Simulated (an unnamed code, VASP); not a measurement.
# Fe: VASP beside the unnamed code

One calculation is typed for both programs; each brings its own data sets and cutoff. How far apart do they land? The cell is taken from a series of runs on this material, whose earlier steps may have relaxed or scaled it; both programs get it as it stands.

Calculated with the unnamed code; plane waves, with VASP 6.6.1 beside it; single point at PBE.

## Step 1: The starting structure

It takes space group Im-3m (No. 229, cubic). The conventional cell has a = 2.886 Å, b = 2.886 Å, c = 2.886 Å, α = 90.00°, β = 90.00°, γ = 90.00°. Nearest to Fe lie 8 Fe at 2.50 Å.

## Step 2: unnamed code: single point, PBE

The unnamed code runs on its default PAW (the set named soft_2) files.

A single point gives forces, pressure and levels at one fixed geometry, so differences don't come from the geometry; what else differs is listed under the comparison.

File input.yaml:

```yaml
crystal:
  lattice:
    - [-2.886, 2.886, 2.886]
    - [0.0, 0.0, 2.886]
    - [0.0, 2.886, 0.0]
  atoms:
    - { symbol: Fe, position: [0.0, 0.0, 0.0], spin: 2.8 }
    - { symbol: Fe, position: [0.5, 0.0, 0.0], spin: -2.8 }
hamiltonian:
  xc: pbe
  pseudopotentials: { kind: paw }
magnetization:
  spin_polarized: true
kpoints:
  mp_grid: { grid: [11, 22, 22] }
scf:
  occupations: { method: fermi_dirac, width: 0.15 }
  n_extra_bands: 4
output:
  forces: true
  stress: true
  eigenvalues: true
```

Command:

```sh
$ dft run input.yaml --threads 2 --pin off --max-ram 4608MiB --backend cpu --events-out ev --progress --plain --runs-dir out
```

Numbers of over 12 decimals in the logs are rounded to 6 here.

The program printed:

```text
scf.n_extra_bands = 4 over 16 filled bands (N_el = 32.0): the run solves 20 bands
Engine: dft, aarch64-unknown-linux-gnu
Pseudopotentials: kind: paw
Pseudopotential: Fe, paw, valence charge 16, recommended cutoff 420 eV (normal), Fe.paw
Functional definition: PBE
  parameter kappa = 0.804
  parameter beta = 0.066725
  exchange = pbe_x(kappa = kappa, mu = beta*pi^2/3)
  correlation = pbe_c(beta = beta)
Crystal: 2 atoms, lattice volume = 24.037 Å³
Basis set: ecut = 420 eV, 461 PW (Γ), exchange–correlation on 72×40×40 points (8 copies of the dense FFT grid, shifted against one another)
Bands: 20, of which v1, the nominal top of the filled ones, is band 16 counted from 1 (15 counted from 0)
Symmetry: 48 space group operations
Space group: Pm-3m (ITA 221), of the structure as read, at distance tolerance 2.9e-5 Å
Magnetic group: BNS 221.97 (UNI 1599), of the structure as read, at distance tolerance 2.9e-5 Å
k-points: 182 of 5324
Non-local potential: Fe, projectors of the file, l = 0: 3, l = 1: 2, l = 2: 3, l = 3: 1
PAW form: soft (Blöchl's): semilocal exchange-correlation on the pseudo side does not see the compensation charge
PAW one-centre angular grid: Fe, 590 points (default); XC on 64 Gauss nodes
Initial density: superposition of atomic densities (chi_scale 0.1, normalization cell)
Starting moments: Σ|m| = 5.6 μB on 2 of 2 sites
Starting magnetic order: antiferromagnet; a translation exchanges its spin sublattices: spin-degenerate at every k-point
Initial wavefunctions: pseudopotential atomic-orbital guess
Functional: x = pbe(κ = 0.804, μ = 0.219515), c = pbe(β = 0.066725)
SCF iter   1: F=—  HF=-8960.278054 eV  |F-HF|=—  |Δ(HF+E_count)|=         —  Δρ=8.40e-2 (↑8.40e-2 ↓8.40e-2)  dr2=1.68e0  dr2_m=9.81e-1  M=0.000 μB ∫|m|=4.108 μB  β_m=0.30  ethr=3.10e-3  ⟨swp⟩=3.8  Hψ=13178  notcnv=0
Mixer restart at iter 1: flushing history
preconditioner: auto → none  [metal: Δε(μ)=0.007 eV  Ē_g=4.282 eV  σ=0.150 eV  W_gap=0.01  n_scr=6 (ndim 8)  ℏωp=30.3 eV  f_vac=0.000  D(μ)=5.19/eV (n_scr^D=92)  sad-step TF]
SCF iter   2: F=—  HF=-8959.549408 eV  |F-HF|=—  |Δ(HF+E_count)|=   7.29e-1  Δρ=3.78e-2 (↑3.78e-2 ↓3.78e-2)  dr2=2.42e-1  dr2_m=2.44e-1  M=0.000 μB ∫|m|=4.314 μB  β_m=0.41  ethr=3.10e-3  ⟨swp⟩=2.9  Hψ=7076  notcnv=0
SCF iter   3: F=—  HF=-8959.888726 eV  |F-HF|=—  |Δ(HF+E_count)|=   3.39e-1  Δρ=2.05e-2 (↑2.05e-2 ↓2.05e-2)  dr2=7.56e-3  dr2_m=9.05e-2  M=0.000 μB ∫|m|=4.224 μB  β_m=0.64  ethr=7.55e-4  ⟨swp⟩=1.8  Hψ=4094  notcnv=0
SCF iter   4: F=—  HF=-8960.197083 eV  |F-HF|=—  |Δ(HF+E_count)|=   3.08e-1  Δρ=1.71e-2 (↑1.71e-2 ↓1.71e-2)  dr2=1.12e-2  dr2_m=5.90e-2  M=0.000 μB ∫|m|=3.903 μB  β_m=0.82  ethr=2.36e-5  ⟨swp⟩=2.6  Hψ=7722  notcnv=0
SCF iter   5: F=—  HF=-8960.189541 eV  |F-HF|=—  |Δ(HF+E_count)|=   7.54e-3  Δρ=4.60e-3 (↑4.60e-3 ↓4.60e-3)  dr2=1.41e-3  dr2_m=4.22e-3  M=0.000 μB ∫|m|=3.735 μB  β_m=0.91  ethr=2.36e-5  ⟨swp⟩=2.0  Hψ=8052  notcnv=0
SCF iter   6: F=—  HF=-8960.190387 eV  |F-HF|=—  |Δ(HF+E_count)|=   8.46e-4  Δρ=2.23e-3 (↑2.23e-3 ↓2.23e-3)  dr2=3.46e-3  dr2_m=2.92e-6  M=0.000 μB ∫|m|=3.667 μB  β_m=0.95  ethr=4.41e-6  ⟨swp⟩=2.0  Hψ=5251  notcnv=0
SCF iter   7: F=—  HF=-8960.191725 eV  |F-HF|=—  |Δ(HF+E_count)|=   1.34e-3  Δρ=6.47e-4 (↑6.47e-4 ↓6.47e-4)  dr2=2.18e-4  dr2_m=1.25e-5  M=0.000 μB ∫|m|=3.721 μB  β_m=0.91  ethr=4.41e-6  ⟨swp⟩=2.0  Hψ=6409  notcnv=0
SCF iter   8: F=—  HF=-8960.191677 eV  |F-HF|=—  |Δ(HF+E_count)|=   4.78e-5  Δρ=6.41e-5 (↑6.41e-5 ↓6.41e-5)  dr2=1.76e-6  dr2_m=3.96e-7  M=0.000 μB ∫|m|=3.708 μB  β_m=0.96  ethr=6.83e-7  ⟨swp⟩=2.1  Hψ=5126  notcnv=0
SCF iter   9: F=—  HF=-8960.191679 eV  |F-HF|=—  |Δ(HF+E_count)|=   2.19e-6  Δρ=2.48e-5 (↑2.48e-5 ↓2.48e-5)  dr2=2.62e-7  dr2_m=4.36e-8  M=0.000 μB ∫|m|=3.708 μB  β_m=0.98  ethr=5.50e-9  ⟨swp⟩=2.0  Hψ=5481  notcnv=0
[...]
SCF 1 converged in 11 iterations: F = -8960.191680 eV  dr2 = 8.23e-11
  greatest PAW one-centre occupation: 1.001 electrons in one spin orbital (limit 2), on the Fe atom at site 1 (counted from 0), in its partial waves of l = 1
Initial density: read from a saved state, or passed on in memory by an earlier SCF of this step, an earlier step, the calling program or the single point that the run made first
Starting moments: Σ|m| = 5.6 μB on 2 of 2 sites; this step starts from the density that it was given
Initial wavefunctions: those read from a saved state, or passed on in memory by an earlier step or the calling program
the translation (0.5, 0, 0) carries every atom to within crystal.symmetry.tolerance of an atom of its element with the starting moment reversed, but both spin channels are solved: the run starts from a saved state that isn't shown to keep it, or this solve from the single point that its walk made first
[...]
preconditioner: auto → none  [metal: Δε(μ)=0.007 eV  Ē_g=3.965 eV  σ=0.150 eV  W_gap=0.01  n_scr=6 (ndim 8)  ℏωp=30.3 eV  f_vac=0.000  D(μ)=5.32/eV (n_scr^D=92)]
[...]
SCF 2 converged in 7 iterations: F = -8961.002547 eV  dr2 = 3.90e-9
  greatest PAW one-centre occupation: 1.001 electrons in one spin orbital (limit 2), on the Fe atom at site 0 (counted from 0), in its partial waves of l = 1
the translation (0.5, 0, 0) carries every atom to within crystal.symmetry.tolerance of an atom of its element with the starting moment reversed, but both spin channels are solved: the run starts from a saved state that isn't shown to keep it, or this solve from the single point that its walk made first
[...]
SCF iter   2: F=—  HF=-8960.191718 eV  |F-HF|=—  |Δ(HF+E_count)|=   3.84e-5  Δρ=9.97e-4 (↑9.97e-4 ↓9.93e-4)  dr2=6.70e-4  dr2_m=7.48e-5  M=0.034 μB ∫|m|=3.708 μB  ethr=3.13e-6  ⟨swp⟩=1.0  Hψ=27395  notcnv=0
SCF iter   3: F=—  HF=-8961.003572 eV  |F-HF|=—  |Δ(HF+E_count)|=   8.12e-1  Δρ=6.66e-3 (↑2.05e-3 ↓6.66e-3)  dr2=3.95e-3  dr2_m=2.96e-3  M=4.495 μB ∫|m|=4.737 μB  ethr=2.79e-6  ⟨swp⟩=1.0  Hψ=30351  notcnv=0
SCF iter   4: F=—  HF=-8961.003216 eV  |F-HF|=—  |Δ(HF+E_count)|=   3.56e-4  Δρ=5.31e-3 (↑2.53e-3 ↓5.31e-3)  dr2=1.51e-2  dr2_m=4.76e-4  M=4.536 μB ∫|m|=4.793 μB  ethr=3.13e-6  ⟨swp⟩=1.0  Hψ=25994  notcnv=0
this SCF's setup event announced max_iter 4: a cap that the engine derives, which gives way to 182 iterations because this look along open shells stands lower than the state that it set out from. From here on the SCF can send more iterations than it announced.
SCF iter   5: F=—  HF=-8961.002584 eV  |F-HF|=—  |Δ(HF+E_count)|=   6.31e-4  Δρ=1.41e-3 (↑3.60e-4 ↓1.41e-3)  dr2=8.41e-4  dr2_m=6.30e-5  M=4.543 μB ∫|m|=4.803 μB  ethr=3.13e-6  ⟨swp⟩=1.0  Hψ=16039  notcnv=0
SCF iter   6: F=—  HF=-8961.002547 eV  |F-HF|=—  |Δ(HF+E_count)|=   3.72e-5  Δρ=6.63e-5 (↑6.63e-5 ↓5.09e-5)  dr2=8.96e-7  dr2_m=4.45e-7  M=4.544 μB ∫|m|=4.804 μB  ethr=3.13e-6  ⟨swp⟩=1.0  Hψ=16016  notcnv=0
SCF iter   7: F=-8961.002547 eV  HF=-8961.002547 eV  |F-HF|=1.34e-8  |Δ(HF+E_count)|=   2.80e-8  Δρ=7.39e-6 (↑7.39e-6 ↓4.51e-6)  dr2=1.18e-8  dr2_m=3.51e-9  M=4.544 μB ∫|m|=4.804 μB  ethr=3.13e-10  ⟨swp⟩=2.0  Hψ=19047  notcnv=0
SCF iter   8: F=-8961.002547 eV  HF=-8961.002547 eV  |F-HF|=1.37e-8  |Δ(HF+E_count)|=  8.73e-11  Δρ=7.51e-6 (↑7.51e-6 ↓4.51e-6)  dr2=1.20e-8  dr2_m=3.57e-9  M=4.544 μB ∫|m|=4.804 μB  ethr=3.68e-11  ⟨swp⟩=1.0  Hψ=23815  notcnv=0
SCF 3 converged in 8 iterations: F = -8961.002547 eV  dr2 = 1.20e-8
the translation (0.5, 0, 0) carries every atom to within crystal.symmetry.tolerance of an atom of its element with the starting moment reversed, but both spin channels are solved: the run starts from a saved state that isn't shown to keep it, or this solve from the single point that its walk made first
iter 1 solved again at ethr=3.75e-11 eV; its pass at ethr=3.10e-3 eV (dr2=1.20e-8 eV) is discarded
SCF iter   1: F=—  HF=-8961.002547 eV  |F-HF|=—  |Δ(HF+E_count)|=         —  Δρ=7.51e-6 (↑7.51e-6 ↓4.51e-6)  dr2=1.21e-8  dr2_m=3.58e-9  M=4.544 μB ∫|m|=4.804 μB  β_m=0.30  ethr=3.75e-11  ⟨swp⟩=1.0  Hψ=28842  notcnv=0
preconditioner: auto → none  [metal: Δε(μ)=0.002 eV  Ē_g=4.436 eV  σ=0.150 eV  W_gap=0.00  n_scr=6 (ndim 8)  ℏωp=30.3 eV  f_vac=0.000  D(μ)=1.98/eV (n_scr^D=26)]
SCF iter   2: F=-8961.002547 eV  HF=-8961.002547 eV  |F-HF|=1.69e-8  |Δ(HF+E_count)|=   1.84e-9  Δρ=9.20e-6 (↑2.80e-6 ↓9.20e-6)  dr2=1.94e-8  dr2_m=6.16e-9  M=4.544 μB ∫|m|=4.804 μB  ethr=3.75e-11  ⟨swp⟩=3.2  Hψ=20677  notcnv=0
SCF 4 converged in 2 iterations: F = -8961.002547 eV  dr2 = 1.94e-8
WARN: the starting moments were not kept: 1 of 2 ended reversed and 1 kept their direction, counting a site from 0.1 of the cell's largest site moment. The largest reversed, site 1 (counted from 0, in the order of the report's site_moments_mub), started with -2.8 μB and closes at +2.3e0 μB in its sphere. The starting moments cancel, and the net magnetisation is 4.6e0 μB in size, over 0.1 of its absolute magnetisation [...]
SCF converged after 2 iterations
Magnetization: 4.5440 μB (18.2720 up, 13.7280 down)
Absolute magnetization: 4.8043 μB (∫|ρ↑−ρ↓|, with the PAW one-centre terms)
Spin contamination: 0.0868 ħ² per cell (⟨S²⟩ above its minimum at these occupations)
Per-site moments (μB) at R_I (Å): [(2.327487, 1.030982), (2.327519, 1.030982)]
Free energy (F): -8961.002547 eV
Harris-Foulkes:  -8961.002547 eV  (|F-HF|=1.69e-8)
Internal energy: -8960.851270 eV  (E = F + TS)
E sigma→0 (E₀):  -8960.926909 eV
Entropy (-TS):   -0.151277 eV (-75.639 meV/atom)
Fermi energy:    17.313327 eV
--- Per-component energies (eV) ---
  E_band       = -459.473458
  E_kinetic    = 697.646677
  E_local      = -4266.657991  (includes V_loc(G=0)·N_el)
  E_nonlocal   = 438.579151
  E_hartree    = 1785.829613
  E_xc         = -234.561858
  E_vxc        = -301.954835  (∫ρ·V_xc dr)
  E_paw        = -2733.268717  (= ΣΔE_a)
  E_vpaw       = -598.750997  (= ΣTr[D̂ρ^β])
  E_aug_tail   = 0.001780  (compensation charges beyond the density's cutoff)
  E_ewald      = -4648.419924
  E_smearing   = -0.151277  (= −TS)
  E_closure    = 0.000000  (closes the sum)
  Σ components = -8961.002547   (vs F -8961.002547, Δ=0.00e0)
--- Forces (eV/Å), atoms counted from 1 ---
  atom   1  Fe     0.00000000    -0.00000000     0.00000000
  atom   2  Fe    -0.00000000    -0.00000000     0.00000000
  max |Σ_I F_I| component: 3.00e-29 eV/Å
--- Stress (GPa, compression-positive) ---
       -8.722980       0.000000      -0.000000
       -0.000000      -8.722980       0.000000
       -0.000000       0.000000      -8.722980
  P = ⅓ Tr σ = -8.7230 GPa (-87.230 kbar)
--- Band table (eV; the first three rows and the last of 364) ---
  k-point 0 ↑: bands = [... 12 lower, 15.0763, 15.0763, 16.1983, 16.1983, 17.3222, 17.3222, 17.3222, 26.7172]
  k-point 1 ↑: bands = [... 12 lower, 15.0751, 15.1191, 16.1761, 16.1999, 17.2263, 17.2539, 17.3272, 26.4101]
  k-point 2 ↑: bands = [... 12 lower, 15.0667, 15.2453, 16.1198, 16.2052, 16.9597, 17.0578, 17.3418, 25.6573]
  k-point 181 ↓: bands = [... 12 lower, 15.7362, 15.7362, 19.3004, 19.3004, 19.3104, 19.3104, 25.6032, 25.6032]
```

The job ended after 3.2 min (2 threads of Arm Neoverse N1, shared host; peak memory 0.8 GiB).

Reading the cycles: dr2 is the Hartree energy of the density residual (eV), the measure of convergence; HF is the Harris–Foulkes estimate of the energy, which meets the free energy F at convergence.

The run ends at a pressure of -8.72 GPa.

## Step 3: VASP: single point, PBE

The same cell, functional, mesh and smearing now go to VASP, with its own data sets and cutoff.

Lines of VASP's logs that name or quote its potential files are left out.

File INCAR:

```
SYSTEM = Fe
PREC = Accurate
ENCUT = 510
EDIFF = 1E-06
NELM = 100
ISMEAR = -1
SIGMA = 0.15
LREAL = .FALSE.
ALGO = Normal
GGA = PE
NBANDS = 23
ISPIN = 2
MAGMOM = 2.33 2.33
LMAXMIX = 4
LORBIT = 11
LWAVE = .FALSE.
LCHARG = .FALSE.
KPAR = 2
ISIF = 2
```

File POSCAR:

```
Fe
1.0
   -2.8860000000      2.8860000000      2.8860000000
    0.0000000000      0.0000000000      2.8860000000
    0.0000000000      2.8860000000      0.0000000000
Fe
2
Direct
    0.0000000000      0.0000000000      0.0000000000
    0.5000000000      0.0000000000      0.0000000000
```

File KPOINTS:

```
Automatic mesh
0
Gamma
11 22 22
0 0 0
```

PAW data sets: Fe_sv_GW (PBE family, release 64).

Command:

```sh
$ mpirun -np 2 vasp_std
```

The program printed:

```text
[banner, memory and clock lines left out]
running    2 mpi-ranks, on    1 nodes
 distrk:  each k-point on    1 cores,    2 groups
 distr:  one band on    1 cores,    1 groups

 POSCAR found type information on POSCAR Fe
 POSCAR found :  1 types and       2 ions
 LDA part: xc-table for (Slater+PW92), standard interpolation
 POSCAR, INCAR and KPOINTS ok, starting setup
 FFT: planning ... GRIDC
 FFT: planning ... GRID_SOFT
 FFT: planning ... GRID
 WAVECAR not read
 entering main loop
       N       E                     dE             d eps       ncg     rms          rms(c)
DAV:   1     0.531452098596E+03    0.53145E+03   -0.16532E+04 24608   0.363E+03
DAV:   2     0.291333805423E+02   -0.50232E+03   -0.47618E+03 27061   0.122E+03
DAV:   3    -0.217531165137E+02   -0.50886E+02   -0.49162E+02 32609   0.427E+02
DAV:   4    -0.239620782627E+02   -0.22090E+01   -0.21429E+01 27945   0.632E+01
DAV:   5    -0.240311523285E+02   -0.69074E-01   -0.69038E-01 27282   0.111E+01    0.292E+01
DAV:   6    -0.199018229785E+02    0.41293E+01   -0.33702E+01 24908   0.291E+02    0.104E+01
DAV:   7    -0.191381684051E+02    0.76365E+00   -0.63105E+00 26352   0.130E+02    0.725E+00
DAV:   8    -0.190470423888E+02    0.91126E-01   -0.25410E-01 29681   0.114E+01    0.183E+00
DAV:   9    -0.190572450567E+02   -0.10203E-01   -0.18053E-02 27498   0.343E+00    0.481E-01
DAV:  10    -0.190575692529E+02   -0.32420E-03   -0.33222E-03 32063   0.174E+00    0.274E-01
DAV:  11    -0.190576906656E+02   -0.12141E-03   -0.47125E-04 27266   0.787E-01    0.103E-01
DAV:  12    -0.190577159177E+02   -0.25252E-04   -0.20684E-04 30204   0.551E-01    0.613E-02
DAV:  13    -0.190576950084E+02    0.20909E-04   -0.65197E-05 29144   0.363E-01    0.131E-02
DAV:  14    -0.190576960081E+02   -0.99963E-06   -0.28268E-06 17724   0.812E-02
   1 F= -.19057696E+02 E0= -.18981578E+02  d E =-.152236E+00  mag=     4.6063
```

(Continued in part 2 of 2.)

[Lines on the potential files, build, host, timing and source positions are cut from VASP's logs without a mark.]

[Logs are printed without paths, hosts, clocks, repeated set-up lines and the standing remarks that a program may print on its own settings, such as how far it seeks lower states.]

[Hosts, paths, dates, database ids (printed as entryN), source tags and the programs' standing remarks are cut or masked in the printed files.]
